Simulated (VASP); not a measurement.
# Si15PC15 (a cell with a defect) in VASP: a series of runs

Runs on Si15PC15 (a cell with a defect). Level: PBE. Tasks: single point.

Everything below comes from runs of VASP 6.6.1. Logs are shortened: lines on timing, memory, paths and dates and some standing lists are left out, and cuts for length are marked.

### Step 1. The cell of the first run

The cell holds a defect, 31 atoms: a = 7.586 Å, b = 7.586 Å, c = 7.586 Å, α = 109.47°, β = 109.47°, γ = 109.47°.

### Step 2. Single point, PBE

INCAR

```
SYSTEM = Si15PC15
ALGO     = Normal         ! electronic algorithm
EDIFF    = 1E-6           ! SCF threshold, eV
ENCUT    = 520            ! plane-wave cutoff, eV
GGA      = PE             ! functional
GGA_COMPAT= .False.      
ISIF     = 2              ! what is computed and relaxed
ISMEAR   = -1             ! smearing method
LASPH    = .True.         ! aspherical terms in the spheres
LCHARG   = .True.         ! write CHGCAR
LELF     = .True.         ! ELF
LREAL    = Auto         
LVHAR    = .True.       
LWAVE    = .False.        ! write WAVECAR
NBANDS   = 84             ! bands
NELECT   = 124.0        
NELM     = 120            ! most SCF steps
PREC     = Accurate       ! precision mode
SIGMA    = 0.01           ! smearing width, eV
```

KPOINTS

```
Automatic mesh
0
Gamma
  1 1 1
  0.25 0.25 0.25
```

POSCAR

```
Si15PC15
1.0
   -4.3797049987      4.3797049987     -4.3797049987
    4.3797049987      4.3797049987      4.3797049987
    4.3797049987     -4.3797049987     -4.3797049987
Si P C
15 1 15
Direct
   -0.0163926697     -0.0173835031      0.7342489939
   -0.0062095568      0.2413489473      0.4908391289
   -0.0061820273      0.4907625691      0.2414718987
   -0.0165408497      0.7342587609     -0.0174380248
    0.2418728217     -0.0068597362      0.4905193964
    0.2419677365      0.4904809245     -0.0067922728
    0.2409523615      0.7410926815      0.7411937151
    0.4910203702     -0.0068777031      0.2413998009
    0.4910775772      0.2413017777     -0.0068076798
    0.4938178996      0.4930919922      0.7432035139
    0.4937663131      0.7431803132      0.4931958857
    0.7343033885     -0.0168832612     -0.0167804971
    0.7417049678      0.2403169425      0.7411632389
    0.7434992944      0.4929872728      0.4931318159
    0.7417020589      0.7410605158      0.2404235071
    0.2485773440      0.2484138829      0.2483787085
   -0.0080393740      0.2392492008      0.7446498217
   -0.0073964179      0.4918604339      0.4919726276
   -0.0080888608      0.7444918708      0.2393049795
    0.2401380579     -0.0086703182      0.7444275857
    0.2486211569      0.2481147861      0.4957122414
    0.2486708731      0.4957227480      0.2481730325
    0.2401307796      0.7442883051     -0.0085850529
    0.4924705052     -0.0079473850      0.4919442463
    0.4958616783      0.2478679622      0.2479323050
    0.4924862983      0.4918075619     -0.0079072910
    0.4885260604      0.7385557127      0.7386442274
    0.7450604624     -0.0085672009      0.2396305700
    0.7451147504      0.2394980562     -0.0084611263
    0.7390212564      0.4875614624      0.7384989746
    0.7390641656      0.7384611842      0.4878519023
```

Potentials or basis: VASP PAW PBE potentials, release 64 (Si, P, C).

Run with:

```console
cat potpaw_PBE.64/Si/POTCAR potpaw_PBE.64/P/POTCAR potpaw_PBE.64/C/POTCAR > POTCAR
mpirun -np 1 vasp_std > vasp.out
```

OUTCAR:

```text
SYSTEM = Si15PC15
   EDIFF = 1E-6
   ENCUT = 520
   GGA = PE
   ISIF = 2
   ISMEAR = -1
   LASPH = .True.
   LREAL = Auto
   NELECT = 124.0
   NELM = 120
   PREC = Accurate

 ion  position               nearest neighbor table
   1  0.984  0.983  0.734-  31 1.86  20 1.90  17 1.90  14 3.03  11 3.03  15 3.06   4 3.08  12 3.09
                             7 3.09  13 3.09   5 3.11   2 3.11   9 3.14   6 3.15
   2  0.994  0.241  0.491-  28 1.90  18 1.90  21 1.90  17 1.94   5 3.07   3 3.09   7 3.10  10 3.10
                            15 3.10  14 3.11   1 3.11   6 3.11  13 3.11   8 3.11  12 3.14
   3  0.994  0.491  0.241-  29 1.90  18 1.90  22 1.90  19 1.94   6 3.07   2 3.09   7 3.10  11 3.10
                            13 3.10  14 3.11   5 3.11  15 3.11   4 3.11   9 3.11  12 3.14
   4  0.983  0.734  0.983-  30 1.86  23 1.90  19 1.90  14 3.03  10 3.03  13 3.06   1 3.08  12 3.08
                             7 3.09  15 3.10   6 3.11   3 3.11   8 3.14   5 3.15
   5  0.242  0.993  0.491-  19 1.90  24 1.90  21 1.90  20 1.94   2 3.07   8 3.09  13 3.10  10 3.10
                            15 3.10  11 3.11   1 3.11   3 3.11   9 3.11   7 3.11   4 3.15
   6  0.242  0.490  0.993-  17 1.90  26 1.90  22 1.90  23 1.93   3 3.07   9 3.09  15 3.10  11 3.10
                            13 3.10  10 3.11   2 3.11   4 3.11   7 3.11   8 3.11   1 3.15
   7  0.241  0.741  0.741-  18 1.89  27 1.89  23 1.89  20 1.89  12 3.06  14 3.08   4 3.09   1 3.09
                             3 3.10   2 3.10   8 3.10   9 3.10  11 3.10  10 3.10   6 3.11   5 3.11
   8  0.491  0.993  0.241-  23 1.90  24 1.90  25 1.90  28 1.94   9 3.07   5 3.09  13 3.10  14 3.10
                             7 3.10  12 3.11  11 3.11   6 3.11  15 3.11   2 3.11   4 3.14
   9  0.491  0.241  0.993-  20 1.90  26 1.90  25 1.90  29 1.94   8 3.07   6 3.09  15 3.10  14 3.10
                             7 3.10  12 3.11  10 3.11  13 3.11   5 3.11   3 3.11   1 3.14
  10  0.494  0.493  0.743-  21 1.87  30 1.89  27 1.89  26 1.89   4 3.03  12 3.04  15 3.08  14 3.10
                             5 3.10   2 3.10  11 3.10  13 3.10   7 3.10   9 3.11   6 3.11
  11  0.494  0.743  0.493-  22 1.87  31 1.89  27 1.89  24 1.89   1 3.03  12 3.04  13 3.08  14 3.10
                             3 3.10   6 3.10  10 3.10  15 3.10   7 3.10   8 3.11   5 3.11
  12  0.734  0.983  0.983-  27 1.86  29 1.90  28 1.90  11 3.04  10 3.04   7 3.06   4 3.08   1 3.09
                            13 3.09  15 3.09   9 3.11   8 3.11   2 3.14   3 3.14
  13  0.742  0.240  0.741-  24 1.89  30 1.89  17 1.89  29 1.89   4 3.06  11 3.08  12 3.09   1 3.09
                             8 3.10   5 3.10   6 3.10   3 3.10  10 3.10  14 3.10   2 3.11   9 3.11
  14  0.743  0.493  0.493-  25 1.87  30 1.89  31 1.89  18 1.90   4 3.03   1 3.03   7 3.08  10 3.10
                             8 3.10  11 3.10   9 3.10  13 3.10  15 3.10   2 3.11   3 3.11
  15  0.742  0.741  0.240-  26 1.89  31 1.89  19 1.89  28 1.89   1 3.06  10 3.08  12 3.09   4 3.10
                             6 3.10   9 3.10   5 3.10   2 3.10  11 3.10  14 3.10   3 3.11   8 3.11
  16  0.249  0.248  0.248-  22 1.88  21 1.88  25 1.88
  17  0.992  0.239  0.745-  13 1.89   6 1.90   1 1.90   2 1.94
  18  0.993  0.492  0.492-   7 1.89  14 1.90   2 1.90   3 1.90
  19  0.992  0.744  0.239-  15 1.89   5 1.90   4 1.90   3 1.94
  20  0.240  0.991  0.744-   7 1.89   9 1.90   1 1.90   5 1.94
  21  0.249  0.248  0.496-  10 1.87  16 1.88   2 1.90   5 1.90
  22  0.249  0.496  0.248-  11 1.87  16 1.88   3 1.90   6 1.90
  23  0.240  0.744  0.991-   7 1.89   8 1.90   4 1.90   6 1.93
  24  0.492  0.992  0.492-  13 1.89  11 1.89   8 1.90   5 1.90
  25  0.496  0.248  0.248-  14 1.87  16 1.88   8 1.90   9 1.90
  26  0.492  0.492  0.992-  15 1.89  10 1.89   9 1.90   6 1.90
  27  0.489  0.739  0.739-  12 1.86  11 1.89  10 1.89   7 1.89
  28  0.745  0.991  0.240-  15 1.89   2 1.90  12 1.90   8 1.94
  29  0.745  0.239  0.992-  13 1.89   3 1.90  12 1.90   9 1.94
  30  0.739  0.488  0.738-   4 1.86  10 1.89  14 1.89  13 1.89
  31  0.739  0.738  0.488-   1 1.86  11 1.89  14 1.89  15 1.89

  LATTYP: Found a body centered cubic cell.
 ALAT       =     8.7594099974

  Lattice vectors:

 A1 = (  -4.3797049987,   4.3797049987,  -4.3797049987)
 A2 = (   4.3797049987,   4.3797049987,   4.3797049987)
 A3 = (   4.3797049987,  -4.3797049987,  -4.3797049987)

Analysis of symmetry for initial positions (statically):
=====================================================================
 Subroutine PRICEL returns:
 Original cell was already a primitive cell.

 Routine SETGRP: Setting up the symmetry group for a
 body centered cubic supercell.

 Subroutine GETGRP returns: Found  1 space group operations
 (whereof  1 operations were pure point group operations)
 out of a pool of 48 trial point group operations.

The static configuration has the point symmetry C_1 .

Analysis of symmetry for dynamics (positions and initial velocities):
=====================================================================
 Subroutine PRICEL returns:
 Original cell was already a primitive cell.

 Routine SETGRP: Setting up the symmetry group for a
 body centered cubic supercell.

 Subroutine GETGRP returns: Found  1 space group operations
[... 91 lines left out ...]

 KPOINTS: Automatic mesh

Automatic generation of k-mesh.
 Grid dimensions read from file:
 generate k-points for:    1    1    1

 Generating k-lattice:

  Cartesian coordinates                     Fractional coordinates (reciprocal lattice)
     0.000000000  0.114162940 -0.114162940     1.000000000  0.000000000  0.000000000
     0.114162940  0.114162940  0.000000000     0.000000000  1.000000000  0.000000000
     0.114162940  0.000000000 -0.114162940     0.000000000  0.000000000  1.000000000

  Length of vectors
     0.161450778  0.161450778  0.161450778

  Shift w.r.t. Gamma in fractional coordinates (k-lattice)
     0.250000000  0.250000000  0.250000000

 Subroutine IBZKPT returns following result:
 ===========================================

 Found      1 irreducible k-points:

 Following reciprocal coordinates:
            Coordinates               Weight
  0.250000  0.250000  0.250000      2.000000
   k-points           NKPTS =      1   k-points in BZ     NKDIM =      1   number of bands    NBANDS=     84
   number of dos      NEDOS =    301   number of ions     NIONS =     31
   total plane-waves  NPLWV = 175616
   dimension x,y,z NGX =    56 NGY =   56 NGZ =   56
   dimension x,y,z NGXF=   112 NGYF=  112 NGZF=  112
   ions per type =              15   1  15
   NGX,Y,Z   is equivalent  to a cutoff of  12.27, 12.27, 12.27 a.u.
   NGXF,Y,Z  is equivalent  to a cutoff of  24.55, 24.55, 24.55 a.u.
 SYSTEM =  Si15PC15
   PREC   = accura    normal or accurate (medium, high low for compatibility)
   ISTART =      0    job   : 0-new  1-cont  2-samecut
   ICHARG =      2    charge: 1-file 2-atom 10-const
   ISPIN  =      1    spin polarized calculation?
   LNONCOLLINEAR =      F non collinear calculations
   LSORBIT =      F    spin-orbit coupling
   LASPH  =      T    aspherical Exc in radial PAW
   ENCUT  =  520.0 eV  38.22 Ry    6.18 a.u.  14.10 14.10 14.10*2*pi/ulx,y,z
   NELM   =    120;   NELMIN=  2; NELMDL= -5     # of ELM steps
   EDIFF  = 0.1E-05   stopping-criterion for ELM
   LREAL  =      T    real-space projection
   EDIFFG = 0.1E-04   stopping-criterion for IOM
   NSW    =      0    number of steps for IOM
[... 5 lines left out ...]
   TEBEG  =    0.0;   TEEND  =   0.0 temperature during run
   PSTRESS=    0.0 pullay stress
   NELECT =     124.0000    total number of electrons
   NUPDOWN=      -1.0000    fix difference up-down
   EMIN   =  10.00;   EMAX   =-10.00  energy-range for DOS
   EFERMI =   0.00;   METHOD = LEGACY
   ISMEAR =    -1;   SIGMA  =   0.01  broadening in eV -4-tet -1-fermi 0-gaus
   EFERMI_NEDOS =   21; number of points for ismear=-14 and -15
   IALGO  =     38    algorithm
   IMIX   =      4    mixing-type and parameters
     AMIX     =   0.40;   BMIX     =  1.00
     AMIX_MAG =   1.60;   BMIX_MAG =  1.00
  volume/ion in A,a.u.               =      10.84        73.15
  Fermi-wavevector in a.u.,A,eV,Ry     =   1.174223  2.218959 18.759704  1.378799
  Thomas-Fermi vector in A             =   2.310623
   LORBIT       =      0    0 simple, 1 ext, 2 COOP (PROOUT), +10 PAW based schemes
   GGA     = PE    functional components
   LHFCALC =     F    Hartree Fock is set to
   AEXX    =    0.0000 exact exchange contribution
   IVDW    =     0    specifies the selected vdW correction
   LEPSILON=     F    determine dielectric tensor
   LRPA    =     F    only Hartree local field effects (RPA)
 non-spin polarized calculation
  energy-cutoff  :      520.00
  volume of cell :      336.04
 maximum number of plane-waves:      9024
 NGX is ok and might be reduce to    56
   NGX = 29   NGY = 29   NGZ = 29

 number of electron     123.9999998 magnetization

 Free energy of the ion-electron system (eV)
  ---------------------------------------------------
  ext. energy  EPLUGINS =         0.00000000
  ---------------------------------------------------
  free energy    TOTEN  =      -234.79834519 eV

  energy without entropy =     -234.79834519  energy(sigma->0) =     -234.79834519

 E-fermi :   9.2829     XC(G=0): -11.1570

 val. band max:        9.0403721325   @ k =   0.2500   0.2500   0.2500
 cond. band min:      10.0113740810   @ k =   0.2500   0.2500   0.2500
 fundamental gap:      0.9710019485
 Fermi energy:         9.2828861307

 k-point     1 :       0.2500    0.2500    0.2500
  band No.  band energies     occupation
      1      -6.6859      2.00000
      2      -6.3259      2.00000
      3      -6.3244      2.00000
      4      -6.0905      2.00000
      5      -4.2256      2.00000
      6      -3.8155      2.00000
[... 66 lines left out ...]
     73      11.7609      0.00000
     74      11.9512      0.00000
 [bands above 74 left out]

------------------------ aborting loop because EDIFF is reached ----------------------------------------

  FORCE on cell =-STRESS in cart. coord.  units (eV):
  Direction    XX          YY          ZZ          XY          YZ          ZX
  --------------------------------------------------------------------------------------
  -------------------------------------------------------------------------------------
  Total      -11.9705959    -12.1243382    -12.1724564      7.9851107     -7.9736321     -7.9580851
  in kB      -57.0731424    -57.8061512    -58.0355685     38.0712339    -38.0165070    -37.9423822
  external PRESSURE =     -57.6382874 kB  Pullay stress =       0.0000000 kB

 VOLUME and BASIS-vectors are now :
 -----------------------------------------------------------------------------
  energy-cutoff  :      520.00
  volume of cell :      336.04
      direct lattice vectors                 reciprocal lattice vectors
    -4.379704999  4.379704999 -4.379704999     0.000000000  0.114162940 -0.114162940
     4.379704999  4.379704999  4.379704999     0.114162940  0.114162940  0.000000000
     4.379704999 -4.379704999 -4.379704999     0.114162940  0.000000000 -0.114162940

 POSITION                                       TOTAL-FORCE (eV/Angst)
 -----------------------------------------------------------------------------------
      3.21145      5.39569     -3.22013        -0.006620     -0.001402      0.020367
     -1.14574      3.25982     -5.44520        -0.004740      0.003278      0.002975
     -1.14566      5.44445     -3.26081        -0.007202     -0.000522      0.000494
      3.21191      3.21977     -5.39476        -0.007526     -0.026192     -0.011828
      5.43866      3.26066      1.14200         0.004664      0.001961      0.001743
      5.43837     -1.14205     -3.26154         0.011544     -0.008395      0.002092
[... 23 lines left out ...]
      2.13309      2.13766     -4.33573        -0.000265      0.006311      0.017637
      2.13401      4.33448     -2.13929        -0.008826     -0.011941      0.004802
 -----------------------------------------------------------------------------------
    total drift:                                0.000980     -0.009304      0.007438

  FREE ENERGIE OF THE ION-ELECTRON SYSTEM (eV)
  ---------------------------------------------------
  free  energy   TOTEN  =      -234.7983451911 eV

  energy  without entropy=     -234.7983451911  energy(sigma->0) =     -234.79834519
```

Run time: 2.5 min. Hardware: 1 thread of Intel Xeon (Emerald Rapids), shared host; peak memory 0.4 GiB.

What came out:

| Quantity | Value |
| --- | --- |
| Free energy | -234.7983 eV |
| Largest force | 0.030 eV/Å |

Forces on the atoms (eV/Å):
```
Si  -0.007 -0.001  0.020
Si  -0.005  0.003  0.003
Si  -0.007 -0.001  0.000
Si  -0.008 -0.026 -0.012
Si   0.005  0.002  0.002
Si   0.012 -0.008  0.002
Si  -0.011  0.003 -0.006
Si  -0.004  0.007 -0.002
Si   0.000  0.000 -0.008
Si  -0.001 -0.005  0.013
Si  -0.005 -0.009 -0.003
Si  -0.011 -0.008 -0.001
Si   0.003 -0.004 -0.001
Si  -0.008 -0.003  0.009
Si   0.005 -0.004  0.000
P    0.007  0.016 -0.020
C    0.003  0.000 -0.006
C    0.007 -0.001  0.003
C    0.007  0.009  0.001
C    0.002 -0.004 -0.006
C   -0.004  0.018 -0.002
C    0.000  0.000 -0.021
C    0.009  0.012  0.013
C    0.003 -0.001 -0.002
C    0.027  0.001 -0.002
C    0.005  0.007  0.000
C   -0.013 -0.003  0.004
C   -0.003 -0.004 -0.007
C    0.000  0.011  0.007
C    0.000  0.006  0.018
C   -0.009 -0.012  0.005
```

Caveat: the k points lie up to 1.01 Å⁻¹ apart, too coarse for converged energies, forces and pressures; the cell carries a net charge on a neutralising background, which shifts energy and pressure; the cell is charged against a uniform background, so pressure and absolute levels hang on convention.

### Step 3. Single point, PBE, collinear spin

INCAR

```
  PREC = Accurate
  ENCUT = 520
  EDIFF = 1E-6
  ISMEAR = -1
  SIGMA = 0.01
  LREAL = Auto
  LASPH = T
  NELM = 200
  ALGO = Normal
  ISIF = 2
  LWAVE = F
  LCHARG = T
  ISPIN = 2
  MAGMOM = 0.01 0 0 -0.01 0 0 0 0 0 0 0 0.01 0 0 0 0.06 0.04 0.04 -0.03 0.03 0.37 -0.35 -0.03 -0.03 0.37 0.04 0.02 0.03 0.04 -0.01 0.02
  LORBIT = 11
  NUPDOWN = 1.0
  GGA = PE
  LELF = T
  LVHAR = T
  NBANDS = 88
  GGA_COMPAT = F
```

KPOINTS

```
regular mesh
0
Gamma
  1 1 1
```

POSCAR

```
Si15PC15
1.0
   -4.3797049987      4.3797049987     -4.3797049987
    4.3797049987      4.3797049987      4.3797049987
    4.3797049987     -4.3797049987     -4.3797049987
Si P C
15 1 15
Direct
    0.0035158247      0.0040146332      0.7365238198
   -0.0045319538      0.2479420134      0.4945654844
   -0.0047571016      0.4958798780      0.2469333637
    0.0043632996      0.7385687751      0.0037874686
    0.2478809189     -0.0045290012      0.4952047922
    0.2475118987      0.4958824969     -0.0053339649
    0.2474961813      0.7468142119      0.7460452753
    0.4957871053     -0.0045331115      0.2473036906
    0.4951510222      0.2479445751     -0.0051047744
    0.4981108101      0.4981433884      0.7467517700
    0.4973806784      0.7464236607      0.4967987821
    0.7370866852      0.0040132684      0.0029430520
    0.7465442465      0.2477714825      0.7459682089
    0.7473265126      0.4981410794      0.4975280716
    0.7466256279      0.7468223107      0.2469241011
    0.0693234132      0.0709067901      0.0687666448
   -0.0048424303      0.2499858715      0.7436139533
   -0.0011069614      0.4980207962      0.4971069704
   -0.0047626952      0.7449573287      0.2492544935
    0.2495834288     -0.0046995919      0.7440770257
    0.2458636473      0.2455724305      0.5225159492
    0.2445637143      0.5216957930      0.2439842804
    0.2498231271      0.7449506275     -0.0053441262
    0.4977070639     -0.0014948937      0.4971312043
    0.5230859612      0.2455678951      0.2452837103
    0.4976806128      0.4980199139     -0.0016860730
    0.4993488345      0.7483909067      0.7476417905
    0.7446603899     -0.0046931196      0.2490085369
    0.7441904223      0.2499797687     -0.0054189983
    0.7487794985      0.5001786781      0.7481968639
    0.7482256359      0.7483897322      0.4987739093
```

Potentials or basis: VASP PAW PBE potentials, release 64 (Si, P, C).

Run with:

```console
cat potpaw_PBE.64/Si/POTCAR potpaw_PBE.64/P/POTCAR potpaw_PBE.64/C/POTCAR > POTCAR
mpirun -np 1 vasp_gam > vasp.out
```

Run time: 4 min. Hardware: 1 thread of Intel Xeon (Emerald Rapids), shared host; peak memory 0.55 GiB.

It converged, with:

* Free energy: -222.3467 eV
* Pressure: 5.4 GPa
* Largest force: 0.814 eV/Å
* Net moment: 1.00 μB per cell
* Site moments: Si +0.02, -0.01, +0.01, -0.02, +0.00 (each value once); P +0.06; C +0.03, -0.02, +0.32, -0.30, +0.02, -0.01 (each value once) μB
* Valence electrons inside the program's atomic spheres: Si 1.69, 1.68 (each value once); P 2.57; C 2.56, 2.55, 2.48, 2.54, 2.53 (each value once)

Forces in eV/Å, atoms in the order of the input:
```
Si  -0.077  0.180  0.074
Si  -0.083  0.135  0.036
Si  -0.064 -0.075 -0.122
Si  -0.080 -0.082 -0.164
Si  -0.047  0.129  0.077
Si  -0.075 -0.066 -0.121
Si  -0.156  0.030 -0.041
Si   0.132 -0.049  0.077
Si   0.134 -0.084  0.037
Si   0.017  0.059 -0.010
Si   0.024  0.021 -0.066
Si   0.181 -0.079  0.074
Si   0.030  0.030  0.159
Si   0.061  0.014 -0.011
Si   0.031 -0.158 -0.042
P    0.455  0.456 -0.498
C   -0.120 -0.213 -0.088
C   -0.167  0.071 -0.055
C   -0.127  0.119  0.205
C    0.089 -0.210  0.130
C    0.021 -0.154 -0.019
C    0.035  0.036  0.144
C    0.110 -0.122  0.206
C    0.065  0.066  0.180
C   -0.159  0.024 -0.018
C    0.073 -0.170 -0.053
C   -0.135  0.131 -0.138
C   -0.215  0.092  0.133
C   -0.214 -0.118 -0.085
C    0.136  0.135  0.129
C    0.126 -0.149 -0.129
```

Stress tensor (GPa, compression positive):
```
 5.35 -2.41  2.44
-2.41  5.35  2.44
 2.44  2.44  5.63
```

Caveat: the k points lie up to 1.01 Å⁻¹ apart, too coarse for converged energies, forces and pressures; the total moment is fixed, so each spin has its own Fermi level and the state may be an excited one.

(Part 1 of 2 ends here.)
